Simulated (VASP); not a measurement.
# ZnPd3 (I4/mmm) in VASP: single point with LDA

Aim: the single point of ZnPd3 with LDA.

Program: VASP 6.6.1. These are calculated values, not measurements. Logs are shortened: lines on timing, memory, paths and dates and some standing lists are left out, and cuts for length are marked.

### Step 1. The cell of the first run

Symmetry: I4/mmm, No. 139, tetragonal system. The conventional cell has a = 3.836 Å, b = 3.836 Å, c = 7.510 Å, α = 90.00°, β = 90.00°, γ = 90.00°. Zn (site symmetry 4/mmm) has 12 Pd at 2.68 to 2.71 Å within 3.5 Å. Within 3.5 Å of Pd (site symmetry -4m2) lie 4 Zn at 2.68 Å and 8 Pd at 2.68 to 2.71 Å. Within 3.5 Å of Pd (site symmetry 4/mmm) lie 8 Pd at 2.68 Å and 4 Zn at 2.71 Å.

### Step 2. Single point, LDA

Input file INCAR:

```
SYSTEM = ZnPd3
PREC = Accurate
ENCUT = 520
EDIFF = 1E-6
ISMEAR = -1
SIGMA = 0.05
LREAL = .False.
LASPH = .True.
NELM = 80
ALGO = Normal
ISIF = 2
LWAVE = .False.
LCHARG = .False.
NBANDS = 29
```

Input file KPOINTS:

```
Automatic mesh
0
Gamma
  14 14 14
  0 0 0
```

Input file POSCAR:

```
ZnPd3
1.0
   -1.9177714657      1.9177714657      3.7548965695
    1.9177714657     -1.9177714657      3.7548965695
    1.9177714657      1.9177714657     -3.7548965695
Zn Pd
1 3
Direct
    0.0000000000      0.0000000000      0.0000000000
    0.7500000000      0.2500000000      0.5000000000
    0.2500000000      0.7500000000      0.5000000000
    0.5000000000      0.5000000000      0.0000000000
```

Potentials or basis: VASP PAW LDA potentials, release 64 (Zn, Pd).

Run with:

```console
> cat potpaw_LDA.64/Zn/POTCAR potpaw_LDA.64/Pd/POTCAR > POTCAR
> mpirun -np 1 vasp_std > vasp.out
```

OUTCAR:

```text
SYSTEM = ZnPd3
   PREC = Accurate
   ENCUT = 520
   EDIFF = 1E-6
   ISMEAR = -1
   LREAL = .False.
   LASPH = .True.
   NELM = 80
   ISIF = 2

 ion  position               nearest neighbor table
   1  0.000  0.000  0.000-   2 2.68   3 2.68   2 2.68   3 2.68   2 2.68   3 2.68   2 2.68   3 2.68
                             4 2.71   4 2.71   4 2.71   4 2.71
   2  0.750  0.250  0.500-   4 2.68   1 2.68   1 2.68   4 2.68   1 2.68   4 2.68   4 2.68   1 2.68
                             3 2.71   3 2.71   3 2.71   3 2.71
   3  0.250  0.750  0.500-   1 2.68   4 2.68   1 2.68   4 2.68   1 2.68   4 2.68   1 2.68   4 2.68
                             2 2.71   2 2.71   2 2.71   2 2.71
   4  0.500  0.500  0.000-   3 2.68   2 2.68   2 2.68   3 2.68   2 2.68   3 2.68   3 2.68   2 2.68
                             1 2.71   1 2.71   1 2.71   1 2.71

  LATTYP: Found a body centered tetragonal cell.
 ALAT       =     3.8355429314
 C/A-ratio  =     1.9579478768

  Lattice vectors:

 A1 = (  -1.9177714657,   1.9177714657,   3.7548965695)
 A2 = (   1.9177714657,  -1.9177714657,   3.7548965695)
 A3 = (   1.9177714657,   1.9177714657,  -3.7548965695)

Analysis of symmetry for initial positions (statically):
=====================================================================
 Subroutine PRICEL returns:
 Original cell was already a primitive cell.

 Routine SETGRP: Setting up the symmetry group for a
 body centered tetragonal supercell.

 Subroutine GETGRP returns: Found 16 space group operations
 (whereof 16 operations were pure point group operations)
 out of a pool of 16 trial point group operations.

The static configuration has the point symmetry D_4h.

Analysis of symmetry for dynamics (positions and initial velocities):
=====================================================================
 Subroutine PRICEL returns:
 Original cell was already a primitive cell.

 Routine SETGRP: Setting up the symmetry group for a
 body centered tetragonal supercell.

 Subroutine GETGRP returns: Found 16 space group operations
 (whereof 16 operations were pure point group operations)
 out of a pool of 16 trial point group operations.

The dynamic configuration has the point symmetry D_4h.

 Subroutine INISYM returns: Found 16 space group operations
 (whereof 16 operations are pure point group operations),
 and found     1 'primitive' translations

----------------------------------------------------------------------------------------

                                     Primitive cell

  volume of cell :      55.2397

  direct lattice vectors                    reciprocal lattice vectors
    -1.917771466  1.917771466  3.754896570     0.000000000  0.260719282  0.133159460
     1.917771466 -1.917771466  3.754896570     0.260719282  0.000000000  0.133159460
     1.917771466  1.917771466 -3.754896570     0.260719282  0.260719282  0.000000000

  length of vectors
     4.631948082  4.631948082  4.631948082     0.292755847  0.292755847  0.368712745

  position of ions in fractional coordinates (direct lattice)
     0.000000000  0.000000000  0.000000000
     0.750000000  0.250000000  0.500000000
     0.250000000  0.750000000  0.500000000
     0.500000000  0.500000000  0.000000000

  ion indices of the primitive-cell ions
   primitive index   ion index
                 1           1
                 2           2
                 3           3
                 4           4

----------------------------------------------------------------------------------------

 KPOINTS: Automatic mesh

Automatic generation of k-mesh.
 Grid dimensions read from file:
 generate k-points for:   14   14   14

 Generating k-lattice:

  Cartesian coordinates                     Fractional coordinates (reciprocal lattice)
     0.000000000  0.018622806  0.009511390     0.071428571  0.000000000 -0.000000000
     0.018622806  0.000000000  0.009511390     0.000000000  0.071428571 -0.000000000
     0.018622806  0.018622806  0.000000000     0.000000000  0.000000000  0.071428571

  Length of vectors
     0.020911132  0.020911132  0.026336625

  Shift w.r.t. Gamma in fractional coordinates (k-lattice)
     0.000000000  0.000000000  0.000000000

 Subroutine IBZKPT returns following result:
 ===========================================

 Found    244 irreducible k-points:

 Following reciprocal coordinates:
            Coordinates               Weight
  0.000000  0.000000  0.000000      1.000000
  0.071429  0.000000  0.000000      8.000000
  0.142857  0.000000  0.000000      8.000000
  0.214286  0.000000 -0.000000      8.000000
  0.285714 -0.000000  0.000000      8.000000
  0.357143  0.000000  0.000000      8.000000
[... 16 lines left out ...]
  0.214286  0.142857  0.000000     16.000000
  0.285714  0.142857 -0.000000     16.000000
 [... further k-points ...]
   k-points           NKPTS =    244   k-points in BZ     NKDIM =    244   number of bands    NBANDS=     29
   number of dos      NEDOS =    301   number of ions     NIONS =      4
   total plane-waves  NPLWV =  46656
   dimension x,y,z NGX =    36 NGY =   36 NGZ =   36
   dimension x,y,z NGXF=    72 NGYF=   72 NGZF=   72
   ions per type =               1   3
   NGX,Y,Z   is equivalent  to a cutoff of  12.92, 12.92, 12.92 a.u.
   NGXF,Y,Z  is equivalent  to a cutoff of  25.84, 25.84, 25.84 a.u.
 SYSTEM =  ZnPd3
   PREC   = accura    normal or accurate (medium, high low for compatibility)
   ISTART =      0    job   : 0-new  1-cont  2-samecut
   ICHARG =      2    charge: 1-file 2-atom 10-const
   ISPIN  =      1    spin polarized calculation?
   LNONCOLLINEAR =      F non collinear calculations
   LSORBIT =      F    spin-orbit coupling
   LASPH  =      T    aspherical Exc in radial PAW
   ENCUT  =  520.0 eV  38.22 Ry    6.18 a.u.   8.61  8.61  8.61*2*pi/ulx,y,z
   NELM   =     80;   NELMIN=  2; NELMDL= -5     # of ELM steps
   EDIFF  = 0.1E-05   stopping-criterion for ELM
   LREAL  =      F    real-space projection
   EDIFFG = 0.1E-04   stopping-criterion for IOM
   NSW    =      0    number of steps for IOM
   IBRION =     -1    ionic relax: 0-MD 1-quasi-New 2-CG
   NFREE  =      0    steps in history (QN), initial steepest desc. (CG)
   ISIF   =      2    stress and relaxation
   ISYM   =      2    0-nonsym 1-usesym 2-fastsym
   POTIM  = 0.5000    time-step for ionic-motion
   TEBEG  =    0.0;   TEEND  =   0.0 temperature during run
   PSTRESS=    0.0 pullay stress
   NELECT =      42.0000    total number of electrons
   NUPDOWN=      -1.0000    fix difference up-down
   EMIN   =  10.00;   EMAX   =-10.00  energy-range for DOS
   EFERMI =   0.00;   METHOD = LEGACY
   ISMEAR =    -1;   SIGMA  =   0.05  broadening in eV -4-tet -1-fermi 0-gaus
   EFERMI_NEDOS =   21; number of points for ismear=-14 and -15
   IALGO  =     38    algorithm
   IMIX   =      4    mixing-type and parameters
     AMIX     =   0.40;   BMIX     =  1.00
     AMIX_MAG =   1.60;   BMIX_MAG =  1.00
  volume/ion in A,a.u.               =      13.81        93.19
  Fermi-wavevector in a.u.,A,eV,Ry     =   1.494195  2.823620 30.376634  2.232620
  Thomas-Fermi vector in A             =   2.606499
   LORBIT       =      0    0 simple, 1 ext, 2 COOP (PROOUT), +10 PAW based schemes
   GGA     = CA    functional components
   LHFCALC =     F    Hartree Fock is set to
   AEXX    =    0.0000 exact exchange contribution
   IVDW    =     0    specifies the selected vdW correction
   LEPSILON=     F    determine dielectric tensor
   LRPA    =     F    only Hartree local field effects (RPA)
 non-spin polarized calculation
  energy-cutoff  :      520.00
  volume of cell :       55.24
 maximum number of plane-waves:      1499
   NGX = 17   NGY = 17   NGZ = 17

 number of electron      42.0000005 magnetization

 Free energy of the ion-electron system (eV)
  ---------------------------------------------------
  ext. energy  EPLUGINS =         0.00000000
  ---------------------------------------------------
  free energy    TOTEN  =       -22.67484231 eV

  energy without entropy =      -22.64989775  energy(sigma->0) =      -22.66237003

 E-fermi :   8.7699     XC(G=0): -13.5391

 val. band max:        8.7670779808   @ k =  -0.2143  -0.2143   0.0714
 cond. band min:       8.7749287973   @ k =   0.1429   0.1429   0.0000
 fundamental gap:      0.0078508166
 Fermi energy:         8.7699200394

 k-point     1 :       0.0000    0.0000    0.0000
  band No.  band energies     occupation
      1       0.1795      2.00000
      2       1.5983      2.00000
      3       1.6615      2.00000
      4       1.7706      2.00000
      5       1.9135      2.00000
      6       1.9135      2.00000
[... 21 lines left out ...]
     28      18.3545      0.00000
     29      18.7302      0.00000

 k-point     2 :       0.0714    0.0000    0.0000
  band No.  band energies     occupation
      1       0.2559      2.00000
      2       1.6163      2.00000
      3       1.6758      2.00000
      4       1.7769      2.00000
      5       1.9083      2.00000
      6       1.9100      2.00000
[... 21 lines left out ...]
     28      18.6075      0.00000
     29      18.8147      0.00000

 k-point     3 :       0.1429    0.0000    0.0000
  band No.  band energies     occupation
      1       0.4804      2.00000
      2       1.6649      2.00000
      3       1.7159      2.00000
      4       1.7949      2.00000
      5       1.8969      2.00000
      6       1.9007      2.00000
[... 21 lines left out ...]
     28      19.0246      0.00000
     29      19.2275      0.00000

 k-point     4 :       0.2143    0.0000   -0.0000
  band No.  band energies     occupation
      1       0.8382      2.00000
      2       1.7281      2.00000
      3       1.7739      2.00000
      4       1.8225      2.00000
      5       1.8884      2.00000
      6       1.8922      2.00000
[... 21 lines left out ...]
     28      19.3434      0.00000
     29      19.7483      0.00000

 k-point     5 :       0.2857   -0.0000    0.0000
  band No.  band energies     occupation
      1       1.2932      2.00000
      2       1.7844      2.00000
      3       1.8363      2.00000
      4       1.8635      2.00000
      5       1.8784      2.00000
      6       1.9141      2.00000
[... 21 lines left out ...]
     28      19.7188      0.00000
     29      19.9720      0.00000
[... 510 lines left out ...]
     28      18.7589      0.00000
     29      18.8011      0.00000

 k-point    22 :       0.1429    0.1429    0.0000
  band No.  band energies     occupation
      1       0.8720      2.00000
      2       1.7149      2.00000
      3       1.7766      2.00000
      4       1.7919      2.00000
      5       1.8680      2.00000
      6       1.8894      2.00000
[... 21 lines left out ...]
     28      19.3614      0.00000
     29      19.6869      0.00000

 k-point    23 :       0.2143    0.1429    0.0000
  band No.  band energies     occupation
      1       1.2278      2.00000
      2       1.7626      2.00000
      3       1.7716      2.00000
      4       1.8519      2.00000
      5       1.8782      2.00000
      6       1.8943      2.00000
[... 21 lines left out ...]
     28      19.3061      0.00000
     29      20.6289      0.00000

 k-point    24 :       0.2857    0.1429   -0.0000
  band No.  band energies     occupation
      1       1.5708      2.00000
      2       1.7758      2.00000
      3       1.8197      2.00000
      4       1.8801      2.00000
      5       1.9119      2.00000
      6       2.0041      2.00000
[... 21 lines left out ...]
     28      19.4811      0.00000
     29      21.6273      0.00000

 [... further k-points ...]

------------------------ aborting loop because EDIFF is reached ----------------------------------------

  FORCE on cell =-STRESS in cart. coord.  units (eV):
  Direction    XX          YY          ZZ          XY          YZ          ZX
  --------------------------------------------------------------------------------------
  -------------------------------------------------------------------------------------
  Total        0.2219425      0.2219425      0.2149767      0.0000000     -0.0000000      0.0000000
  in kB        6.4372343      6.4372343      6.2351974      0.0000000     -0.0000000      0.0000000
  external PRESSURE =       6.3698887 kB  Pullay stress =       0.0000000 kB

 VOLUME and BASIS-vectors are now :
 -----------------------------------------------------------------------------
  energy-cutoff  :      520.00
  volume of cell :       55.24
      direct lattice vectors                 reciprocal lattice vectors
    -1.917771466  1.917771466  3.754896570     0.000000000  0.260719282  0.133159460
     1.917771466 -1.917771466  3.754896570     0.260719282  0.000000000  0.133159460
     1.917771466  1.917771466 -3.754896570     0.260719282  0.260719282  0.000000000

 POSITION                                       TOTAL-FORCE (eV/Angst)
 -----------------------------------------------------------------------------------
      0.00000      0.00000      0.00000        -0.000000      0.000000     -0.000000
     -0.00000      1.91777      1.87745        -0.000000     -0.000000      0.000000
      1.91777     -0.00000      1.87745         0.000000      0.000000      0.000000
      0.00000      0.00000      3.75490        -0.000000      0.000000     -0.000000
 -----------------------------------------------------------------------------------
    total drift:                               -0.000000      0.000000      0.000000

  FREE ENERGIE OF THE ION-ELECTRON SYSTEM (eV)
  ---------------------------------------------------
  free  energy   TOTEN  =       -22.6748423108 eV

  energy  without entropy=      -22.6498977464  energy(sigma->0) =      -22.66237003
```

It took 5.7 min on 1 thread of Intel Xeon Platinum 8259CL at 2.50GHz (Skylake/Cascade Lake), shared host; peak memory 0.43 GiB.

Results:

```
Free energy            : -22.6748 eV
Pressure               : 0.6 GPa
Band gap on the k mesh : zero (bands 21 and 22 overlap by 0.57 eV)
```

Levels at points of the mesh, in eV from the Fermi level:
```csv
k point,band 19,band 20,band 21,band 22,band 23,band 24
"(0.00, 0.00, 0.00)",-0.65,-0.60,0.33,2.37,6.68,6.98
"(0.50, 0.00, 0.00)",-1.52,-1.51,-0.30,0.19,3.48,4.73
"(0.50, 0.50, 0.00)",-0.47,-0.42,-0.20,0.12,0.13,1.99
"(0.50, 0.50, 0.50)",-0.20,-0.20,-0.13,0.32,1.91,1.91
```
